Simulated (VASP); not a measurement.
# CeO2: what each functional gives, and what it costs, part 4 of 7

How does the gap of CeO2 depend on the functional? LASPH is on for some levels and off for others; the table marks which. The start is a cell from a database of measured crystal structures.

VASP 6.6.1, plane waves and PAW; the level of theory is named at each step.

Still holding for the runs below: Spin-orbit coupling is off here; with elements this heavy it splits and shifts levels by tenths of an eV or more.

So far, least gap on mesh and path (eV): step 2 (bands, level LDA) 1.91; step 4 (bands, level PBE) 1.95; step 5 (bands, level r2SCAN) 2.22; step 6 (bands, level TB-mBJ) 2.09; step 7 (bands, level AM05) 1.95.

### 8. Bands with SCAN

This step: SCAN, spin-polarised from a ferromagnetic start (one magnetic atom a cell); plane waves and PAW (Ce, O) (VASP 6.6.1).

SCAN adds the kinetic-energy density; it is numerically more delicate than r2SCAN.

Contents of INCAR:

```
SYSTEM = CeO2
PREC = Accurate
ENCUT = 520
EDIFF = 1E-06
NELM = 150
ISMEAR = 0
SIGMA = 0.02
LREAL = .FALSE.
ALGO = Normal
METAGGA = SCAN
LASPH = .TRUE.
NBANDS = 26
ISPIN = 2
MAGMOM = 1 0 0
LMAXMIX = 6
AMIX = 0.2
BMIX = 1E-04
AMIX_MAG = 0.8
BMIX_MAG = 1E-04
LORBIT = 11
LWAVE = .FALSE.
LCHARG = .FALSE.
KPAR = 4
```

Contents of POSCAR:

```
CeO2
1.0
    0.0000000000      2.7036500000      2.7036500000
    2.7036500000      0.0000000000      2.7036500000
    2.7036500000      2.7036500000      0.0000000000
Ce O
1 2
Direct
    0.0000000000      0.0000000000      0.0000000000
    0.2500000000      0.2500000000      0.2500000000
    0.7500000000      0.7500000000      0.7500000000
```

Contents of KPOINTS:

```
Automatic mesh
0
Gamma
5 5 5
0 0 0
```

Contents of KPOINTS_OPT:

```
Line mode
16
Line-mode
Reciprocal
  0.00000000   0.00000000   0.00000000 GAMMA
  0.50000000   0.00000000   0.50000000 X

  0.50000000   0.00000000   0.50000000 X
  0.50000000   0.25000000   0.75000000 W

  0.50000000   0.25000000   0.75000000 W
  0.37500000   0.37500000   0.75000000 K

  0.37500000   0.37500000   0.75000000 K
  0.00000000   0.00000000   0.00000000 GAMMA

  0.00000000   0.00000000   0.00000000 GAMMA
  0.50000000   0.50000000   0.50000000 L

  0.50000000   0.50000000   0.50000000 L
  0.62500000   0.25000000   0.62500000 U

  0.62500000   0.25000000   0.62500000 U
  0.50000000   0.25000000   0.75000000 W

  0.50000000   0.25000000   0.75000000 W
  0.50000000   0.50000000   0.50000000 L

  0.50000000   0.50000000   0.50000000 L
  0.37500000   0.37500000   0.75000000 K

  0.62500000   0.25000000   0.62500000 U
  0.50000000   0.00000000   0.50000000 X
```

PAW data sets: Ce and O (PBE family, release 64).

Launch:

```console
$ mpirun -np 4 vasp_std
```

Numbers of over 12 decimals in the logs are rounded to 6 here.

The program printed:

```text
[... set-up lines as in an earlier step ...]
 entering main loop
       N       E                     dE             d eps       ncg     rms          rms(c)
DAV:   1     0.162354413998E+03    0.16235E+03   -0.10957E+04  1152   0.121E+03
DAV:   2    -0.573198324260E+02   -0.21967E+03   -0.17057E+03  1094   0.252E+02
DAV:   3    -0.816743427228E+02   -0.24355E+02   -0.23682E+02  1232   0.987E+01
DAV:   4    -0.822169190796E+02   -0.54258E+00   -0.54036E+00  1508   0.133E+01
[...]
DAV:  39    -0.684630664533E+02    0.32541E-04   -0.41724E-05  1200   0.789E-02    0.513E-02
DAV:  40    -0.684630572945E+02    0.91588E-05   -0.25276E-05  1454   0.540E-02    0.350E-02
DAV:  41    -0.684630569772E+02    0.31730E-06   -0.52972E-06  1360   0.223E-02
   1 F= -.68463057E+02 E0= -.68463057E+02  d E =-.161742E-31  mag=     0.0000
 Start KPOINTS_OPT (optional k-point list driver)
k-point batch [1-10\160]
       N       E                     dE             ncg
DAV:   1     0.982283270344E+03   -0.12643E+04     1120
DAV:   2    -0.104236155076E+04   -0.20246E+04     1128
DAV:   3    -0.129165068733E+04   -0.24929E+03     1228
DAV:   4    -0.129756243832E+04   -0.59118E+01     1580
DAV:   5    -0.129774110867E+04   -0.17867E+00     1470
DAV:   6    -0.129774252800E+04   -0.14193E-02     1592
DAV:   7    -0.129774253547E+04   -0.74702E-05     1444
DAV:   8    -0.129774253557E+04   -0.93812E-07      918
[...]
k-point batch [151-160\160]
       N       E                     dE             ncg
DAV:   1     0.814397685896E+03   -0.82161E+04     1128
DAV:   2    -0.981849591942E+03   -0.17962E+04     1114
DAV:   3    -0.122840784700E+04   -0.24656E+03     1318
DAV:   4    -0.123468758437E+04   -0.62797E+01     1512
DAV:   5    -0.123490803303E+04   -0.22045E+00     1500
DAV:   6    -0.123490961725E+04   -0.15842E-02     1514
DAV:   7    -0.123490963001E+04   -0.12761E-04     1396
DAV:   8    -0.123490963014E+04   -0.13195E-06      828
```

The job ended after 5 min (4 MPI ranks of AMD EPYC 7R43, shared host; peak memory 0.7 GiB).

From OUTCAR (step 8):

```text
  Total        0.3832206      0.3832206      0.3832206      0.0000000      0.0000000     -0.0000000
  in kB       15.5338125     15.5338125     15.5338125      0.0000000      0.0000000     -0.0000000
  external PRESSURE =      15.5338125 kB  Pullay stress =       0.0000000 kB

 POSITION                                       TOTAL-FORCE (eV/Angst)
 -----------------------------------------------------------------------------------
      0.00000      0.00000      0.00000        -0.000000      0.000000      0.000000
      1.35183      1.35183      1.35183        -0.000000     -0.000000     -0.000000
      4.05548      4.05548      4.05548         0.000000      0.000000      0.000000
 -----------------------------------------------------------------------------------
    total drift:                                0.000000      0.000000      0.000000

  FREE ENERGIE OF THE ION-ELECTRON SYSTEM (eV)
  ---------------------------------------------------
  free  energy   TOTEN  =       -68.4630569772 eV

  energy  without entropy=      -68.4630569772  energy(sigma->0) =      -68.46305698

 magnetization (x)
# of ion       s       p       d       f       tot
--------------------------------------------------
    1        0.000   0.000  -0.000   0.000   0.000
    2        0.000   0.000   0.000   0.000   0.000
    3        0.000   0.000   0.000   0.000   0.000
--------------------------------------------------
tot          0.000   0.000  -0.000   0.000   0.000

[... 2 parts as in an earlier step ...]

[... 1 further part left out ...]
[key lines of the parts left out:]
E-fermi :   5.1424
```

Both spin channels agree. Electronic bands along the path, in eV, zero at the valence-band top; v1 is the highest filled band, c1 the lowest empty one:

```
          point     v4     v3     v2     v1    c1    c2    c3    c4
              Γ  -3.97  -0.63  -0.63  -0.63  2.66  2.66  2.66  2.89
0.47 of the way  -2.58  -2.32  -0.31  -0.31  2.51  2.66  2.66  2.77
              X  -1.22  -0.84  -0.84  -0.62  2.37  2.40  2.41  2.57
0.47 of the way  -1.20  -0.92  -0.81  -0.64  2.37  2.42  2.45  2.58
              W  -1.09  -1.09  -0.74  -0.71  2.32  2.47  2.47  2.75
0.47 of the way  -1.30  -1.18  -0.75  -0.50  2.32  2.45  2.50  2.65
              K  -1.47  -1.32  -0.77  -0.35  2.33  2.45  2.53  2.58
0.47 of the way  -2.08  -1.64  -1.22  -0.12  2.46  2.59  2.69  2.83
              Γ  -3.97  -0.63  -0.63  -0.63  2.66  2.66  2.66  2.89
0.53 of the way  -2.49  -1.05  -0.80  -0.80  2.57  2.57  2.66  2.73
              L  -1.31  -1.25  -0.81  -0.81  2.25  2.48  2.48  2.67
0.53 of the way  -2.13  -1.11  -0.96  -0.23  2.29  2.47  2.55  2.66
              U  -1.47  -1.32  -0.77  -0.35  2.33  2.45  2.54  2.58
0.53 of the way  -1.30  -1.18  -0.75  -0.50  2.32  2.45  2.50  2.65
              W  -1.09  -1.09  -0.74  -0.71  2.32  2.47  2.47  2.75
0.47 of the way  -2.16  -1.11  -0.91  -0.23  2.30  2.47  2.56  2.65
              L  -1.31  -1.25  -0.81  -0.81  2.25  2.48  2.48  2.67
0.47 of the way  -2.05  -1.16  -0.93  -0.27  2.28  2.47  2.54  2.66
              K  -1.47  -1.32  -0.77  -0.35  2.33  2.45  2.53  2.58
      jump to U  -1.47  -1.32  -0.77  -0.35  2.33  2.45  2.54  2.58
0.47 of the way  -1.26  -1.04  -0.71  -0.61  2.38  2.42  2.43  2.57
              X  -1.22  -0.84  -0.84  -0.62  2.37  2.40  2.41  2.57
```

Of the projections kept (Ce, O), the largest for each band there; the rest of the weight can lie on other orbitals:

```
point      v4      v3      v2      v1       c1       c2       c3       c4
    Γ  O 0.72  O 0.71  O 0.71  O 0.71  Ce 1.00  Ce 1.00  Ce 1.00  Ce 0.99
    X  O 0.73  O 0.85  O 0.85  O 0.71  Ce 1.00  Ce 1.00  Ce 1.00  Ce 1.00
    W  O 0.77  O 0.77  O 0.73  O 0.84  Ce 1.00  Ce 1.00  Ce 1.00  Ce 0.95
    K  O 0.80  O 0.73  O 0.73  O 0.85  Ce 1.00  Ce 1.00  Ce 0.98  Ce 0.99
    Γ  O 0.72  O 0.71  O 0.71  O 0.71  Ce 1.00  Ce 1.00  Ce 1.00  Ce 0.99
    L  O 0.74  O 0.93  O 0.73  O 0.73  Ce 1.00  Ce 1.00  Ce 1.00  Ce 1.00
```

The gap is 2.25 eV, indirect. Against LDA that is +0.35 eV; this run took 4.1 times the core time.

### 9. Starting orbitals for the hybrid

This step: PBE, spin-polarised from a ferromagnetic start (one magnetic atom a cell); plane waves and PAW (Ce, O) (VASP 6.6.1).

A hybrid converges badly from random orbitals, so a cheap semilocal run writes a WAVECAR on the same mesh first.

Contents of INCAR:

```
SYSTEM = CeO2
PREC = Accurate
ENCUT = 520
EDIFF = 1E-05
NELM = 150
ISMEAR = 0
SIGMA = 0.02
LREAL = .FALSE.
ALGO = Normal
GGA = PE
NBANDS = 19
ISPIN = 2
MAGMOM = 1 0 0
LMAXMIX = 6
AMIX = 0.2
BMIX = 1E-04
AMIX_MAG = 0.8
BMIX_MAG = 1E-04
LORBIT = 11
LWAVE = .TRUE.
LCHARG = .FALSE.
KPAR = 4
```

POSCAR is that of step 8.

KPOINTS is that of step 8.

Launch:

```console
$ mpirun -np 4 vasp_std
```

The program printed:

```text
[... set-up lines as in an earlier step ...]
 entering main loop
       N       E                     dE             d eps       ncg     rms          rms(c)
DAV:   1     0.231680104326E+03    0.23168E+03   -0.11055E+04   776   0.161E+03
DAV:   2     0.104138217242E+02   -0.22127E+03   -0.18857E+03   906   0.296E+02
DAV:   3    -0.302109282408E+02   -0.40625E+02   -0.39085E+02   974   0.143E+02
DAV:   4    -0.316054322638E+02   -0.13945E+01   -0.13934E+01  1058   0.266E+01
DAV:   5    -0.316733891416E+02   -0.67957E-01   -0.67935E-01  1246   0.493E+00    0.317E+01
DAV:   6    -0.263074501891E+02    0.53659E+01   -0.13838E+01  1041   0.290E+01    0.202E+01
DAV:   7    -0.263958881696E+02   -0.88438E-01   -0.29664E+00  1172   0.160E+01    0.105E+01
DAV:   8    -0.270365731803E+02   -0.64069E+00   -0.59070E+00  1048   0.366E+01    0.183E+01
DAV:   9    -0.271017071359E+02   -0.65134E-01   -0.40836E-01   816   0.499E+00    0.759E+00
DAV:  10    -0.262248538500E+02    0.87685E+00   -0.18041E+00  1024   0.143E+01    0.234E+00
DAV:  11    -0.262183962491E+02    0.64576E-02   -0.99932E-02  1016   0.243E+00    0.186E+00
DAV:  12    -0.262036751339E+02    0.14721E-01   -0.30588E-02  1056   0.218E+00    0.502E-01
DAV:  13    -0.262028385733E+02    0.83656E-03   -0.58086E-03  1153   0.913E-01    0.398E-01
DAV:  14    -0.262023545020E+02    0.48407E-03   -0.78493E-03  1118   0.752E-01    0.244E-01
DAV:  15    -0.262020658320E+02    0.28867E-03   -0.74528E-04   958   0.336E-01    0.799E-02
DAV:  16    -0.262020683140E+02   -0.24820E-05   -0.59231E-05  1177   0.398E-02
   1 F= -.26202068E+02 E0= -.26202068E+02  d E =-.729878E-33  mag=    -0.0001
 writing wavefunctions
```

The job ended after 9.2 s (4 MPI ranks; peak memory 0.59 GiB).

OUTCAR, selected parts (step 9):

```text
   k-points           NKPTS =     10   k-points in BZ     NKDIM =     10   number of bands    NBANDS=     19

   NELECT =      24.0000    total number of electrons

 E-fermi :   5.4223

 spin component 1
 k-point     1 :       0.0000    0.0000    0.0000
  band No.  band energies     occupation
    ...
      8       1.4765      1.00000
      9       1.4765      1.00000
     10       4.7455      1.00000
     11       4.7455      1.00000
     12       4.7455      1.00000
     13       7.6530      0.00000
     14       7.6530      0.00000
     15       7.6530      0.00000
     16       7.9338      0.00000
     17       8.3283      0.00000
    ...

 k-point     2 :       0.2000    0.0000    0.0000
  band No.  band energies     occupation
    ...
      8       1.8143      1.00000
      9       2.4045      1.00000
     10       4.4510      1.00000
     11       4.6241      1.00000
     12       4.6241      1.00000
     13       7.6120      0.00000
     14       7.6120      0.00000
     15       7.6563      0.00000
     16       7.9547      0.00000
     17       8.0506      0.00000
    ...

  Total        1.3337512      1.3337512      1.3337512     -0.0000000     -0.0000000     -0.0000000
  in kB       54.0634804     54.0634804     54.0634804     -0.0000000     -0.0000000     -0.0000000
  external PRESSURE =      54.0634804 kB  Pullay stress =       0.0000000 kB

  FREE ENERGIE OF THE ION-ELECTRON SYSTEM (eV)
  ---------------------------------------------------
  free  energy   TOTEN  =       -26.2020683140 eV

  energy  without entropy=      -26.2020683140  energy(sigma->0) =      -26.20206831

 magnetization (x)
# of ion       s       p       d       f       tot
--------------------------------------------------
    1       -0.000  -0.000  -0.000  -0.000  -0.000
    2        0.000   0.000   0.000   0.000   0.000
    3        0.000   0.000   0.000   0.000   0.000
--------------------------------------------------
tot         -0.000   0.000  -0.000  -0.000  -0.000

[... 8 parts as in an earlier step ...]

[... 14 further parts left out ...]
```

The gap is read on the k-mesh alone, so it is an upper bound where the band edges lie off the mesh. At this level the cell is under a pressure of 5.4 GPa, so at these settings it is away from equilibrium.

A gap read on the k-mesh alone can miss the band edges.

Numbers from this step:

```
SCF cycles                     : 16
bands                          : 19
free energy (TOTEN)            : -26.20 eV
Fermi energy                   : 5.422 eV
pressure                       : 5.406 GPa
valence top at k               : -0.2, 0.2, 0
conduction bottom at k         : -0.4, 0.2, 0
least direct gap at k          : -0.4, 0.2, 0
gap on the k-mesh              : 2.128 eV
least direct gap on the k-mesh : 2.176 eV
```

### 10. Bands with HSE06

This step: HSE06, spin-polarised from a ferromagnetic start (one magnetic atom a cell); plane waves and PAW (Ce, O) (VASP 6.6.1).

HSE06 mixes in a quarter of exact exchange at short range, at far higher cost; in semiconductors this cures much of the gap error, while metals seldom gain.

Contents of INCAR:

```
SYSTEM = CeO2
PREC = Accurate
ENCUT = 520
EDIFF = 1E-06
NELM = 100
ISMEAR = 0
SIGMA = 0.02
LREAL = .FALSE.
ALGO = Normal
LHFCALC = .TRUE.
AEXX = 0.25
GGA = PE
HFSCREEN = 0.2
LASPH = .TRUE.
NBANDS = 19
ISPIN = 2
MAGMOM = 1 0 0
LMAXMIX = 6
PRECFOCK = Fast
LORBIT = 11
LWAVE = .FALSE.
LCHARG = .FALSE.
KPAR = 4
```

POSCAR is that of step 9.

KPOINTS is that of step 9.

KPOINTS_OPT, as its differences from that of step 8:

```diff
@@ -1,3 +1,3 @@
 Line mode
-16
+6
 Line-mode
```

The WAVECAR or CHGCAR of an earlier step is read.

Launch:

```console
$ mpirun -np 4 vasp_std
```

The program printed:

```text
[banner, memory and clock lines left out]
running    4 mpi-ranks, on    1 nodes
[...]
LDA part: xc-table for (Slater+PW92), standard interpolation
 found WAVECAR, reading the header
 POSCAR, INCAR and KPOINTS ok, starting setup
[...]
reading WAVECAR
 the WAVECAR file was read successfully
 initial charge from wavefunction
 entering main loop
       N       E                     dE             d eps       ncg     rms          rms(c)
DAV:   1    -0.326395940998E+02   -0.32640E+02   -0.18245E+00   936   0.278E+01    0.837E+00
DAV:   2    -0.322070531026E+02    0.43254E+00   -0.12638E+00   888   0.142E+01    0.163E+00
DAV:   3    -0.322647804926E+02   -0.57727E-01   -0.11870E-01  1150   0.346E+00    0.102E+00
DAV:   4    -0.322506710079E+02    0.14109E-01   -0.10863E-01  1016   0.375E+00    0.863E-01
[...]
DAV:  10    -0.322520172341E+02   -0.11671E-05   -0.77789E-06   838   0.414E-02    0.260E-02
DAV:  11    -0.322520187582E+02   -0.15241E-05   -0.38998E-06   914   0.176E-02    0.189E-02
DAV:  12    -0.322520192950E+02   -0.53677E-06   -0.67113E-07   511   0.138E-02
   1 F= -.32252019E+02 E0= -.32252019E+02  d E =-.568674E-11  mag=     0.0000
 Start KPOINTS_OPT (optional k-point list driver)
k-point batch [1-10\60]
       N       E                     dE             ncg
DAV:   1     0.936672422385E+03   -0.54484E+04      784
DAV:   2    -0.999637543263E+03   -0.19363E+04      835
DAV:   3    -0.147257228797E+04   -0.47293E+03      932
DAV:   4    -0.152638143962E+04   -0.53809E+02     1072
[...]
DAV:   9    -0.152880967052E+04   -0.16036E-04      920
DAV:  10    -0.152880967170E+04   -0.11769E-05      644
DAV:  11    -0.152880967183E+04   -0.12609E-06      497
[...]
k-point batch [51-60\60]
       N       E                     dE             ncg
DAV:   1     0.961986566728E+03   -0.78865E+04      768
DAV:   2    -0.964302156860E+03   -0.19263E+04      839
DAV:   3    -0.144235744629E+04   -0.47806E+03      961
DAV:   4    -0.150504063516E+04   -0.62683E+02      981
[...]
DAV:   9    -0.150789271079E+04   -0.22157E-04      917
DAV:  10    -0.150789271206E+04   -0.12679E-05      668
DAV:  11    -0.150789271221E+04   -0.14616E-06      488
```

Wall time 53 min (4 MPI ranks); peak memory 1.1 GiB; 3.5 h of CPU time.

From OUTCAR (step 10):

```text
 POSITION                                       TOTAL-FORCE (eV/Angst)
 -----------------------------------------------------------------------------------
      0.00000      0.00000      0.00000         0.000000      0.000000     -0.000000
      1.35183      1.35183      1.35183         0.000000      0.000000      0.000000
      4.05548      4.05548      4.05548        -0.000000     -0.000000     -0.000000
 -----------------------------------------------------------------------------------
    total drift:                               -0.000000     -0.000000      0.000001

  FREE ENERGIE OF THE ION-ELECTRON SYSTEM (eV)
  ---------------------------------------------------
  free  energy   TOTEN  =       -32.2520192950 eV

  energy  without entropy=      -32.2520192950  energy(sigma->0) =      -32.25201929

[... 2 parts as in an earlier step ...]

[... 2 further parts left out ...]
[key lines of the parts left out:]
E-fermi :   4.5226
```

Both spin channels agree. The electronic bands at the labelled points (eV, zero at the valence-band top; v1 is the highest filled band, c1 the lowest empty one):

```
          point     v4     v3     v2     v1    c1    c2    c3    c4
              Γ  -4.32  -0.59  -0.59  -0.59  4.11  4.13  4.13  4.13
0.40 of the way  -3.16  -2.09  -0.32  -0.32  3.98  4.13  4.13  4.19
              X  -1.36  -0.88  -0.88  -0.61  3.77  3.83  3.83  4.03
0.40 of the way  -1.33  -0.95  -0.85  -0.64  3.79  3.85  3.85  4.03
              W  -1.18  -1.18  -0.74  -0.74  3.71  3.91  3.91  4.19
0.40 of the way  -1.35  -1.28  -0.76  -0.56  3.72  3.89  3.93  4.10
              K  -1.57  -1.46  -0.78  -0.36  3.73  3.88  3.96  4.02
0.60 of the way  -2.96  -1.37  -1.10  -0.24  3.98  4.08  4.15  4.18
              Γ  -4.32  -0.59  -0.59  -0.59  4.11  4.13  4.13  4.13
0.40 of the way  -3.30  -0.94  -0.76  -0.76  4.06  4.06  4.13  4.15
              L  -1.43  -1.34  -0.85  -0.85  3.61  3.92  3.92  4.14
0.40 of the way  -2.09  -1.29  -0.95  -0.34  3.65  3.91  3.96  4.13
              U  -1.57  -1.46  -0.78  -0.36  3.73  3.88  3.96  4.02
0.60 of the way  -1.35  -1.28  -0.76  -0.56  3.72  3.89  3.93  4.10
              W  -1.18  -1.18  -0.74  -0.74  3.71  3.91  3.91  4.19
0.40 of the way  -2.20  -1.15  -0.96  -0.24  3.70  3.90  4.00  4.11
              L  -1.43  -1.34  -0.85  -0.85  3.61  3.92  3.92  4.14
0.40 of the way  -2.09  -1.29  -0.95  -0.34  3.65  3.91  3.96  4.13
              K  -1.57  -1.46  -0.78  -0.36  3.73  3.88  3.96  4.02
      jump to U  -1.57  -1.46  -0.78  -0.36  3.73  3.88  3.96  4.02
0.40 of the way  -1.40  -1.15  -0.71  -0.61  3.79  3.85  3.86  4.03
              X  -1.36  -0.88  -0.88  -0.61  3.77  3.83  3.83  4.03
```

Of the projections kept (Ce, O), the largest for each band there; the rest of the weight can lie on other orbitals:

```
point      v4      v3      v2      v1       c1       c2       c3       c4
    Γ  O 0.72  O 0.76  O 0.76  O 0.76  Ce 0.99  Ce 1.00  Ce 1.00  Ce 1.00
    X  O 0.75  O 0.84  O 0.84  O 0.74  Ce 1.00  Ce 1.00  Ce 1.00  Ce 1.00
    W  O 0.78  O 0.78  O 0.84  O 0.75  Ce 1.00  Ce 1.00  Ce 1.00  Ce 0.96
    K  O 0.80  O 0.75  O 0.75  O 0.85  Ce 1.00  Ce 1.00  Ce 0.98  Ce 0.99
    Γ  O 0.72  O 0.76  O 0.76  O 0.76  Ce 0.99  Ce 1.00  Ce 1.00  Ce 1.00
    L  O 0.74  O 0.91  O 0.76  O 0.76  Ce 1.00  Ce 1.00  Ce 1.00  Ce 1.00
```

The gap is 3.61 eV, indirect. Against LDA that is +1.71 eV; this run took 44 times the core time, on fewer points of the path.

(Part 4 of 7 ends here.)

[Lines on the potential files, build, host, timing and source positions are cut from VASP's logs without a mark.]

[Logs are printed without paths, hosts, clocks, repeated set-up lines and the standing remarks that a program may print on its own settings, such as how far it seeks lower states.]

[Hosts, paths, dates, database ids (printed as entryN), source tags and the programs' standing remarks are cut or masked in the printed files.]

[A measured line is paired with the nearest computed mode of its activity, which favours agreement.]

[In band tables of VASP the shares of atoms and orbitals are scaled to a sum of 1 inside the atoms' spheres.]
